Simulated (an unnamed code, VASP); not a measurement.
**B27P26C (C_P) in two plane-wave programs**

Wanted: the spread between two codes on one cell, functional and k mesh. Of the first pair: The structure shown is the start of the unnamed-code relaxation below; VASP solves that cell, so the two are compared at the walk's first step.

Program: the unnamed code. Level of theory: plane waves, with VASP 6.6.1 beside it; r2SCAN. Results are calculated unless marked as measured.

### Step 1. The structure

The cell holds 54 atoms: 27 B, 26 P and 1 C. Cell: a = 9.623 Å, b = 9.623 Å, c = 9.623 Å, α = 60.0°, β = 60.0°, γ = 60.0°. It derives from BP (BP (F-43m)). Nearest the centre at fractional (0.250, 0.583, 0.583): C54 at 0.05 Å, B15 at 1.92 Å, B9 at 1.94 Å, B17 at 1.95 Å, B18 at 1.96 Å, P40 at 3.17 Å, P39 at 3.19 Å, P33 at 3.19 Å. The cell carries charge +1.

Coordinates:

```xyz
54
Lattice="0.0000 6.8046 6.8046 6.8046 0.0000 6.8046 6.8046 6.8046 0.0000" Properties=species:S:1:pos:R:3 pbc="T T T"
B     6.8082    0.0411    6.8328
B     9.0245    2.2553    6.8059
B     4.5703   11.3128    6.8282
B     2.2491    0.0314    2.2343
B     4.5040    2.2609    2.3056
B     6.7971   11.3148    9.0308
B    11.3470    6.8092    4.5858
B     6.7703    2.2626    4.5724
B     9.0902    4.5808    4.5513
B     6.8222    9.0611    2.3135
B     9.0399    4.5741    9.0719
B    11.3444    6.7762    9.0317
B     9.0360    9.1026    4.5524
B     4.5019    4.5433    4.5008
B     6.8393    6.7698    4.5454
B    11.3226    9.0268    6.8116
B     6.8514    4.5352    6.8220
B     9.0993    6.8037    6.7622
B     6.8396    4.5471   11.3070
B     2.3049    6.8067    4.5025
B    11.3511    9.1202   11.3288
B     9.0640   11.2945    6.8210
B     4.5756    6.8327    6.7916
B     6.7651    9.0771    6.8349
B    11.3292   11.3185    9.1158
B     6.8352    6.8211    9.1087
B     9.0853    9.1029    9.0349
P     3.4202    3.4489    3.4003
P     5.6686    5.7038    3.3651
P     7.9768    7.9149    3.3804
P     5.6603    3.3639    5.7008
P    10.2387    7.9019    5.6821
P     7.9865    3.4094    7.9259
P    10.2365    5.6923    7.9724
P    12.4896    7.9700    7.9748
P     3.3538    5.6825    5.6723
P     5.6641    7.9488    5.7190
P     7.9345   10.2299    5.7146
P     5.6701    5.6303    7.9089
P     7.9395    7.8888    7.9345
P    10.2171   10.2512    7.9180
P     7.9389    5.6723   10.1569
P    10.2398    7.9472   10.2434
P    12.4572   10.1905   10.1631
P     3.3561    7.9473    7.9558
P     5.6302   10.2004    7.9098
P     7.9021   12.4481    7.9597
P     5.7036    7.9210   10.2399
P     7.9072   10.1859   10.1740
P    10.1768   12.4518   10.1743
P     7.9800    7.9406   12.5030
P    10.2374   10.1975   12.4365
P    12.4624   12.5059   12.5122
C     7.9804    5.6599    5.6959
```

### Step 2. The unnamed code: relaxation, r2SCAN

The unnamed code runs on its PAW soft_1 files.

The two programs are compared at the cell with which this relaxation starts, whose forces are those of its first step.

File input.yaml:

```yaml
crystal:
  lattice:
    - [0.0, 2.26818541, 2.26818541]
    - [2.26818541, 0.0, 2.26818541]
    - [2.26818541, 2.26818541, 0.0]
  atoms:
    - { symbol: B, position: [0.0, 0.0, 0.0] }
    - { symbol: P, position: [0.75, 0.75, 0.75] }
  supercell: [3, 3, 3]
  defects: [{ substitution: { at: 9, symbol: C } }]
total_charge: 1
basis:
  ecutwfc: 500
  xc_grid: 2
hamiltonian:
  xc: r2scan
  pseudopotentials: { kind: paw, paw: { folder: soft_1 } }
kpoints:
  mp_grid: { grid: [2, 2, 2], shift: [0.5, 0.5, 0.5] }
scf:
  occupations: { method: fixed }
  max_iter: 100
output:
  forces: true
  charged_corrections: { epsilon: 9.31, static_epsilon: 9.42 }
relax:
  f_tol: 0.02
  max_steps: 80
  random_displacement: { amplitude: 0.05, seed: 2480 }
checkpoint:
  write: "../qp1.relax.run"
  compress: false
  write_wavefunctions: true
  write_every: 100000
```

The run is started by

```console
dft run input.yaml --threads 4 --pin off --max-ram 7536MiB --backend cpu --events-out ev --progress --plain --runs-dir out
```

Numbers of over 12 decimals in the logs are rounded to 6 here.

The log of the run:

```text
Engine: dft, aarch64-unknown-linux-gnu
Pseudopotentials: kind: paw
Pseudopotential: B, paw, valence charge 3, recommended cutoff 500 eV (meta_gga), soft_1/B.paw
Pseudopotential: P, paw, valence charge 5, recommended cutoff 500 eV (meta_gga), soft_1/P.paw
Pseudopotential: C, paw, valence charge 4, recommended cutoff 500 eV (meta_gga), soft_1/C.paw
Functional definition: r2SCAN
  parameter k0 = 0.174
  parameter k1 = 0.065
  parameter a1 = 4.9479
  exchange = r2scan_x(k0 = k0, k1 = k1, a1 = a1)
  correlation = r2scan_c
Crystal: 54 atoms, lattice volume = 630.129 Å³
Basis set: ecut = 500 eV, 16049 PW (Γ), exchange–correlation on 144×144×144 points (8 copies of the dense FFT grid, shifted against one another)
Bands: 161, of which v1, the nominal top of the filled ones, is band 107 counted from 1 (106 counted from 0)
Symmetry: 1 space group operations
k-points: 4 of 8 (time reversal used)
Non-local potential: B, projectors of the file, l = 0: 2, l = 1: 2, l = 2: 1
Non-local potential: P, projectors of the file, l = 0: 2, l = 1: 2, l = 2: 1
Non-local potential: C, projectors of the file, l = 0: 2, l = 1: 2, l = 2: 1
PAW form: soft (Blöchl's): semilocal exchange-correlation on the pseudo side does not see the compensation charge
PAW frozen core: B, regenerated for the run's functional (the file was generated under x = pbe(κ = 0.804, μ = 0.219515), c = pbe(β = 0.066725))
PAW frozen core: P, regenerated for the run's functional (the file was generated under x = pbe(κ = 0.804, μ = 0.219515), c = pbe(β = 0.066725))
PAW frozen core: C, regenerated for the run's functional (the file was generated under x = pbe(κ = 0.804, μ = 0.219515), c = pbe(β = 0.066725))
PAW one-centre angular grid: B, 302 points (default); XC on 223 of its mesh's 2233 points in the sphere
PAW one-centre angular grid: P, 302 points (default); XC on 160 Gauss nodes
PAW one-centre angular grid: C, 302 points (default); XC on 219 of its mesh's 2255 points in the sphere
Initial density: superposition of atomic densities (chi_scale 0.1, normalization cell, long waves kept (reshape's long-wave potential 0.09 eV rms))
Initial wavefunctions: pseudopotential atomic-orbital guess
Functional: x = r2scan, c = r2scan; τ floored in thin density (d = 2e-4 eV/Å³)
SCF iter   1: F=—  HF=-24255.791191 eV  |F-HF|=—  |Δ(HF+E_count)|=         —  Δρ=8.38e-2  dr2=4.73e1  dr2_τ=5.38e0  ethr=3.10e-3  ⟨swp⟩=5.0  Hψ=2289  notcnv=0  defer=203
preconditioner: auto → Resta (q_TF=auto, 2.279 Å⁻¹)  ε∞=4.5  [insulator: Δε(μ)=0.093 eV  Ē_g=11.625 eV  n_scr=136 (ndim 8)  ℏωp=21.6 eV  f_vac=0.000  ε∞_Penn≈4.5]
SCF iter   2: F=—  HF=-24247.031702 eV  |F-HF|=—  |Δ(HF+E_count)|=    8.76e0  Δρ=4.20e-2  dr2=1.06e1  dr2_τ=2.22e-1  ethr=3.10e-3  ⟨swp⟩=3.0  Hψ=1122  notcnv=0  defer=206
SCF iter   3: F=—  HF=-24246.024723 eV  |F-HF|=—  |Δ(HF+E_count)|=    1.01e0  Δρ=8.32e-3  dr2=4.97e-1  dr2_τ=2.09e-2  ethr=3.10e-3  ⟨swp⟩=3.0  Hψ=902  notcnv=0  defer=204
SCF iter   4: F=—  HF=-24246.065698 eV  |F-HF|=—  |Δ(HF+E_count)|=   4.10e-2  Δρ=3.10e-3  dr2=1.38e-1  dr2_τ=8.70e-3  ethr=2.32e-4  ⟨swp⟩=2.2  Hψ=795  notcnv=0  defer=208
SCF iter   5: F=—  HF=-24246.048553 eV  |F-HF|=—  |Δ(HF+E_count)|=   1.71e-2  Δρ=1.13e-3  dr2=6.01e-3  dr2_τ=5.49e-4  ethr=6.47e-5  ⟨swp⟩=3.0  Hψ=957  notcnv=0  defer=208
SCF iter   6: F=—  HF=-24246.050584 eV  |F-HF|=—  |Δ(HF+E_count)|=   2.03e-3  Δρ=2.00e-4  dr2=2.86e-4  dr2_τ=2.29e-5  ethr=2.81e-6  ⟨swp⟩=2.0  Hψ=865  notcnv=0  defer=208
SCF iter   7: F=—  HF=-24246.050652 eV  |F-HF|=—  |Δ(HF+E_count)|=   6.86e-5  Δρ=5.16e-5  dr2=1.73e-5  dr2_τ=1.02e-6  ethr=1.34e-7  ⟨swp⟩=2.0  Hψ=882  notcnv=0  defer=208
SCF iter   8: F=-24246.050652 eV  HF=-24246.050652 eV  |F-HF|=8.21e-8  |Δ(HF+E_count)|=   2.94e-7  Δρ=7.15e-6  dr2=2.75e-7  dr2_τ=6.20e-8  ethr=4.67e-9  ⟨swp⟩=5.0  Hψ=2115  notcnv=0
SCF 1 converged in 8 iterations: F = -24246.050652 eV  dr2 = 2.75e-7
  greatest PAW one-centre occupation: 0.766 electrons in one spin orbital (limit 2), on the P atom at site 39 (counted from 0), in its partial waves of l = 0
relax step   1: F+E_penalty+E_count = -24246.05065200 eV  Δ(F+E_penalty+E_count) = +0.000e0 eV  max|allowed force component| = 2.471e0 eV/Å  Δτ_max = 0.0000 Å  (8 SCF iters, dr2 threshold 1.00e-5 eV, accepted)
Initial density: handed on by an earlier stage of this run
Initial wavefunctions: those handed on with the density
iter 1 solved again at ethr=4.17e-4 eV; its pass at ethr=3.10e-3 eV (dr2=8.93e-1 eV) is discarded
SCF iter   1: F=—  HF=-24248.193813 eV  |F-HF|=—  |Δ(HF+E_count)|=         —  Δρ=1.05e-2  dr2=8.98e-1  dr2_τ=2.79e-1  ethr=4.17e-4  ⟨swp⟩=1.5  Hψ=2359  notcnv=0  defer=206
preconditioner: auto → Resta (q_TF=auto, 2.279 Å⁻¹)  ε∞=4.6  [insulator: Δε(μ)=0.074 eV  Ē_g=11.365 eV  n_scr=136 (ndim 8)  ℏωp=21.6 eV  f_vac=0.000  ε∞_Penn≈4.6]
[...]
k-point 2: bands = [... 103 lower, 7.6827, 7.7128, 7.9321, 8.2469, 8.5859, 10.8499, 11.6949, 11.7978, ... 50 higher]
  k-point 3: bands = [... 103 lower, 7.6246, 7.7217, 7.9763, 8.2652, 8.6457, 10.8626, 11.6816, 11.7981, ... 50 higher]
--- Relaxed structure (13 steps of the walk, 13 accepted, 0 SCFs on fresh bases) ---
  F+E_penalty+E_count = -24248.79733630 eV   max|allowed force component| = 8.853e-3 eV/Å
  atoms:
    - { symbol: B, position: [8.777998140698147e-5, -0.000366797, -0.000131781] }
    - { symbol: P, position: [0.250066, 0.251180, 0.250096] }
    - { symbol: B, position: [0.000372097, -0.000812727, 0.333684] }
    - { symbol: P, position: [0.249892, 0.255981, 0.583157] }
    - { symbol: B, position: [0.000208079, -0.000563729, 0.666037] }
    - { symbol: P, position: [0.250010, 0.255282, 0.912790] }
    - { symbol: B, position: [0.000240923, 0.333171, -0.000148064] }
    - { symbol: P, position: [0.250061, 0.584121, 0.254934] }
    - { symbol: B, position: [-6.043390900514756e-5, 0.332804, 0.333249] }
    - { symbol: C, position: [0.250324, 0.586261, 0.583539] }
    - { symbol: B, position: [8.948536682187869e-5, 0.333145, 0.665792] }
    - { symbol: P, position: [0.249936, 0.584296, 0.913032] }
    - { symbol: B, position: [0.000206437, 0.665554, 6.196579344797115e-5] }
    - { symbol: P, position: [0.250191, 0.913995, 0.253962] }
    - { symbol: B, position: [0.000239866, 0.665285, 0.333540] }
    - { symbol: P, position: [0.249957, 0.914439, 0.583207] }
    - { symbol: B, position: [0.030184, 0.655613, 0.656649] }
    - { symbol: P, position: [0.250335, 0.917614, 0.916705] }
    - { symbol: B, position: [0.333174, -0.000137727, -1.1259471625058026e-5] }
    - { symbol: P, position: [0.583321, 0.251021, 0.250300] }
    - { symbol: B, position: [0.332737, -0.000564003, 0.333513] }
    - { symbol: P, position: [0.579538, 0.255267, 0.583279] }
    - { symbol: B, position: [0.333127, -9.260957685605642e-5, 0.666418] }
    - { symbol: P, position: [0.583268, 0.251071, 0.916525] }
    - { symbol: B, position: [0.332627, 0.333205, -0.000125926] }
    - { symbol: P, position: [0.579706, 0.584223, 0.254286] }
    - { symbol: B, position: [0.332483, 0.333144, 0.333401] }
    - { symbol: P, position: [0.579786, 0.584303, 0.583189] }
    - { symbol: B, position: [0.323230, 0.362280, 0.656543] }
    - { symbol: P, position: [0.583504, 0.584342, 0.916771] }
    - { symbol: B, position: [0.333168, 0.666325, 2.0355441580077738e-5] }
    - { symbol: P, position: [0.583394, 0.917352, 0.250200] }
    - { symbol: B, position: [0.323345, 0.655621, 0.363493] }
    - { symbol: P, position: [0.583441, 0.917615, 0.583598] }
    - { symbol: B, position: [0.323052, 0.655740, 0.656349] }
    - { symbol: P, position: [0.583332, 0.917509, 0.916599] }
    - { symbol: B, position: [0.666545, -0.000251892, -0.000162786] }
    - { symbol: P, position: [0.916846, 0.250987, 0.250108] }
    - { symbol: B, position: [0.666571, -0.00036856, 0.333387] }
    - { symbol: P, position: [0.916836, 0.251179, 0.583329] }
    - { symbol: B, position: [0.666694, -0.000142619, 0.666472] }
    - { symbol: P, position: [0.917036, 0.251021, 0.916582] }
    - { symbol: B, position: [0.666477, 0.333323, -0.000225493] }
    - { symbol: P, position: [0.916977, 0.584178, 0.250229] }
    - { symbol: B, position: [0.666538, 0.333172, 0.333556] }
    - { symbol: P, position: [0.921671, 0.584125, 0.583314] }
    - { symbol: B, position: [0.666566, 0.333207, 0.665934] }
    - { symbol: P, position: [0.921030, 0.584217, 0.912959] }
    - { symbol: B, position: [0.666716, 0.666337, 1.691250753732554e-5] }
    - { symbol: P, position: [0.917104, 0.917179, 0.250378] }
    - { symbol: B, position: [0.666761, 0.665558, 0.333508] }
    - { symbol: P, position: [0.920685, 0.913995, 0.583454] }
    - { symbol: B, position: [0.666724, 0.666329, 0.666458] }
    - { symbol: P, position: [0.916937, 0.917352, 0.916654] }
```

Run time: 4.2 min. Hardware: 4 threads of Arm Neoverse V1, shared host; peak memory 3 GiB.

Reading the cycles: dr2 is the Hartree energy of the density residual (eV), the measure of convergence; HF is the Harris–Foulkes estimate of the energy, which meets the free energy F at convergence.

### Step 3. VASP: single point, r2SCAN, start cell, pair 1

The same cell, functional and mesh now go to VASP, with its own data sets.

Lines of VASP's logs that name or quote its potential files are left out.

File INCAR:

```
SYSTEM = B27P26C
PREC = Accurate
ENCUT = 580
EDIFF = 1E-06
NELM = 120
ISMEAR = 0
SIGMA = 0.01
LREAL = Auto
ALGO = Normal
METAGGA = R2SCAN
LASPH = .TRUE.
NELECT = 214
NBANDS = 144
LORBIT = 11
LWAVE = .FALSE.
LCHARG = .FALSE.
ISIF = 2
ISYM = 0
GGA_COMPAT = .FALSE.
LMIXTAU = .TRUE.
KPAR = 4
```

File POSCAR:

```
B27P26C
1.0
    0.0000000000      6.8045562257      6.8045562257
    6.8045562257      0.0000000000      6.8045562257
    6.8045562257      6.8045562257      0.0000000000
B P C
27 26 1
Direct
    0.0048277946      0.9993269216      0.0012091898
    0.0027008374      0.9975016740      0.3287356186
    0.9971750546      0.0062952673      0.6653564685
    0.0012212406      0.3271325750      0.0033994869
    0.0045902332      0.3342418557      0.3276702295
    0.9955432068      0.3316199360      0.6672860580
    0.0035253585      0.6704022053      0.9971602116
    0.0047549758      0.6672081690      0.3277641371
    0.0030727941      0.6657814044      0.6701212906
    0.3345186555      0.0054773594      0.9971104655
    0.3384558704      0.9947573363      0.3337543147
    0.3279776705      0.9993293464      0.6678492100
    0.3394066304      0.3296159846      0.9983148791
    0.3337596053      0.3276804432      0.3339221434
    0.3288846364      0.3391061700      0.6660052250
    0.3318214186      0.6692128552      0.9947557932
    0.3310916870      0.6714783225      0.3354035038
    0.3282068552      0.6655658135      0.6716658439
    0.6623797865      0.9992951047      0.0058618812
    0.6616338157      0.0000569471      0.3386744739
    0.6685140587      0.9963744146      0.6717898050
    0.6651108243      0.3373114901      0.9947383784
    0.6648949395      0.3331948366      0.3392387282
    0.6721208332      0.3323396743      0.6618566811
    0.6690434834      0.6706238950      0.9943205701
    0.6682707658      0.6703436416      0.3341537530
    0.6651771034      0.6625953039      0.6725884611
    0.2519590467      0.2477430481      0.2548932572
    0.2498525170      0.2446778959      0.5883799571
    0.2438428672      0.2529433872      0.9193352649
    0.2501509935      0.5876414813      0.2442018913
    0.2458162508      0.5892299758      0.9154547767
    0.2460772524      0.9187202358      0.2549745263
    0.2519020261      0.9197308821      0.5846354072
    0.2538842274      0.9180890410      0.9173899506
    0.5879177668      0.2456885423      0.2471848926
    0.5881108727      0.2523578971      0.5800412796
    0.5885796762      0.2512414393      0.9148159400
    0.5782233065      0.5840704181      0.2492052301
    0.5793030977      0.5867554573      0.5800418674
    0.5843202507      0.5793046408      0.9221976852
    0.5797724891      0.9128842931      0.2538250024
    0.5842323685      0.9211482413      0.5836946405
    0.5802293153      0.9133399437      0.9173706254
    0.9219529227      0.2472289807      0.2459848144
    0.9170317348      0.2453901393      0.5820206151
    0.9189213510      0.2508397232      0.9104602555
    0.9153625591      0.5894913448      0.2487112964
    0.9150280773      0.5801527490      0.5818971684
    0.9147738359      0.5804382930      0.9151512301
    0.9158265864      0.9216219680      0.2511254876
    0.9109117912      0.9167674266      0.5877224564
    0.9225987400      0.9162053767      0.9152777629
    0.2480241097      0.5890459079      0.5837534247
```

File KPOINTS:

```
Points of the shifted mesh
8
Reciprocal
 0.2500000000  0.2500000000  0.2500000000 1
 0.2500000000  0.2500000000  0.7500000000 1
 0.2500000000  0.7500000000  0.2500000000 1
 0.2500000000  0.7500000000  0.7500000000 1
 0.7500000000  0.2500000000  0.2500000000 1
 0.7500000000  0.2500000000  0.7500000000 1
 0.7500000000  0.7500000000  0.2500000000 1
 0.7500000000  0.7500000000  0.7500000000 1
```

The projector-augmented-wave data sets are B, P and C (PBE family, release 64).

The run is started by

```console
mpirun -np 8 vasp_std
```

The log of the run:

```text
[banner, memory and clock lines left out]
running    8 mpi-ranks, on    1 nodes
[...]
|                                                                             |
|           W    W    AA    RRRRR   N    N  II  N    N   GGGG   !!!           |
|           W    W   A  A   R    R  NN   N  II  NN   N  G    G  !!!           |
|           W    W  A    A  R    R  N N  N  II  N N  N  G       !!!           |
|           W WW W  AAAAAA  RRRRR   N  N N  II  N  N N  G  GGG   !            |
|           WW  WW  A    A  R   R   N   NN  II  N   NN  G    G                |
|           W    W  A    A  R    R  N    N  II  N    N   GGGG   !!!           |
|                                                                             |
|     For optimal performance we recommend to set                             |
|       NCORE = 2 up to number-of-cores-per-socket                            |
|     NCORE specifies how many cores store one orbital (NPAR=cpu/NCORE).      |
|     This setting can greatly improve the performance of VASP for DFT.       |
[...]
DAV:   5    -0.518652431254E+03   -0.50244E-01   -0.50090E-01  2832   0.146E+00BRMIX: very serious problems
 the old and the new charge density differ
 old charge density:   215.00000 new  214.00000
BRMIX: very serious problems
 the old and the new charge density differ
 old charge density:   215.00000 new  214.00000
BRMIX: very serious problems
 the old and the new charge density differ
 old charge density:   215.00000 new  214.00000
BRMIX: very serious problems
 the old and the new charge density differ
 old charge density:   215.00000 new  214.00000
    0.402E+01
DAV:   6    -0.490492043329E+03    0.28160E+02   -0.25836E+01  2704   0.114E+01    0.245E+01
DAV:   7    -0.462087049180E+03    0.28405E+02   -0.64723E+00  2832   0.644E+00    0.485E+00
DAV:   8    -0.467145527209E+03   -0.50585E+01   -0.10076E+01  2488   0.802E+00    0.218E+00
DAV:   9    -0.469679607303E+03   -0.25341E+01   -0.14163E+00  2576   0.371E+00    0.119E+00
[...]
DAV:  17    -0.469735171041E+03   -0.11131E-03   -0.12086E-04  2680   0.357E-02    0.386E-02
DAV:  18    -0.469735166105E+03    0.49361E-05   -0.37933E-06  2416   0.483E-03    0.363E-02
DAV:  19    -0.469735166546E+03   -0.44139E-06   -0.14702E-07  1520   0.112E-03
   1 F= -.46973517E+03 E0= -.46973515E+03  d E =-.345446E-04
```

Parts of OUTCAR (step 3):

```text
  Total      -19.1683131    -23.2309100    -19.5423866     -0.3147846      0.6474153     -1.2918853
  in kB      -48.7377034    -59.0673365    -49.6888294     -0.8003771      1.6461300     -3.2847711
  external PRESSURE =     -52.4979564 kB  Pullay stress =       0.0000000 kB

 POSITION                                       TOTAL-FORCE (eV/Angst)
 -----------------------------------------------------------------------------------
      6.80820      0.04108      6.83283        -0.083882     -0.644930     -0.282069
      9.02446      2.25528      6.80593         1.413073      0.458874     -0.278733
      4.57029     11.31279      6.82817        -1.117588      0.625770     -0.818606
      2.24912      0.03144      2.23430         0.007513     -1.325172      0.186519
      4.50402      2.26089      2.30560         0.238897     -0.053531     -0.509459
      6.79711     11.31482      9.03076        -0.709639     -0.049055      0.454102
     11.34702      6.80922      4.58578        -0.228826     -0.612234     -1.331516
      6.77034      2.26264      4.57241         0.712871     -0.177591     -0.502095
      9.09023      4.58079      4.55126        -2.358014      0.378072      0.783683
      6.82217      9.06115      2.31352        -0.099933      0.194472     -0.927944
      9.03993      4.57409      9.07192         0.933427     -0.606681     -0.526036
     11.34441      6.77616      9.03174         0.183650      1.103600      0.844193
      9.03598      9.10260      4.55240         0.751270     -0.498724     -0.215230
      4.50191      4.54328      4.50081         0.632196      0.339455      0.785428
[...]
-----------------------------------------------------------------------------------
    total drift:                                0.007059     -0.011059     -0.016388

  FREE ENERGIE OF THE ION-ELECTRON SYSTEM (eV)
  ---------------------------------------------------
  free  energy   TOTEN  =      -469.7351665463 eV

  energy  without entropy=     -469.7351320018  energy(sigma->0) =     -469.73514927

[... 2 further parts left out ...]
```

The cell is charged against a uniform background.

The run ends at a pressure of -5.25 GPa, with forces up to 3.3 eV/Å.

[end of part 1 of 2]

[Lines on the potential files, build, host, timing and source positions are cut from VASP's logs without a mark.]

[Logs are printed without paths, hosts, clocks, repeated set-up lines and the standing remarks that a program may print on its own settings, such as how far it seeks lower states.]

[Hosts, paths, dates, database ids (printed as entryN), source tags and the programs' standing remarks are cut or masked in the printed files.]

[VASP runs that did not converge can be left out without a line of their own.]
